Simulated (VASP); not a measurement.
A run of VASP 6.6.1 is set up as follows.

File POSCAR:

```
Si
1.0
   -2.4736318055      2.4736318055      1.2869316094
    2.4736318055     -2.4736318055      1.2869316094
    2.4736318055      2.4736318055     -1.2869316094
Si
2
Direct
    0.5000000000      0.5000000000      0.0000000000
    0.2500000000      0.7500000000      0.5000000000
```

The input INCAR.step1:

```
ALGO = Normal ; EDIFF = 1E-5
ENCUT = 520 ; GGA = PE
ISIF = 2 ; ISMEAR = -1
LASPH = T ; LCHARG = F
LREAL = F ; LWAVE = T
NBANDS = 11 ; NELM = 60
PREC = Accurate ; SIGMA = 0.05
```

Contents of INCAR.step2:

```
AEXX = 0.2 ; AGGAC = 0.81
AGGAX = 0.72 ; ALDAC = 0.19
ALGO = Normal ; EDIFF = 1E-7
ENCUT = 520 ; GGA = B3
ISIF = 2 ; ISMEAR = -1
ISTART = 1 ; LASPH = T
LCHARG = F ; LHFCALC = T
LREAL = F ; LWAVE = F
NBANDS = 11 ; NELM = 60
PREC = Accurate ; PRECFOCK = Normal
SIGMA = 0.05
```

KPOINTS

```
k-points
0
Gamma
  6 6 6
```

Potentials or basis: VASP PAW PBE potentials, release 64 (Si).

Launch:

```bash
$ cat potpaw_PBE.64/Si/POTCAR > POTCAR
$ cp INCAR.step1 INCAR
$ mpirun -np 1 vasp_std > vasp.out
$ cp INCAR.step2 INCAR
$ mpirun -np 1 vasp_std > vasp.out
```

Task: What does it give for the pressure?

Result: 0.2 GPa.

Task: What does it give for the band gap on the k mesh?

Result: Zero (bands 4 and 5 overlap by 6.04 eV).

Stress tensor (GPa, compression positive):
```
0.14 0.00 0.00
0.00 0.14 0.00
0.00 0.00 0.25
```

Caveat: the k points lie up to 0.46 Å⁻¹ apart, too coarse for converged energies and pressures of a metal; the PAW data sets were made with another functional, which shifts forces and pressure a little.

Timing: the B3LYP single point behind this (2 atoms in its input) took 15 min of wall time on one MPI rank of AMD EPYC 9R45 (Zen 5). The host was shared with other jobs.
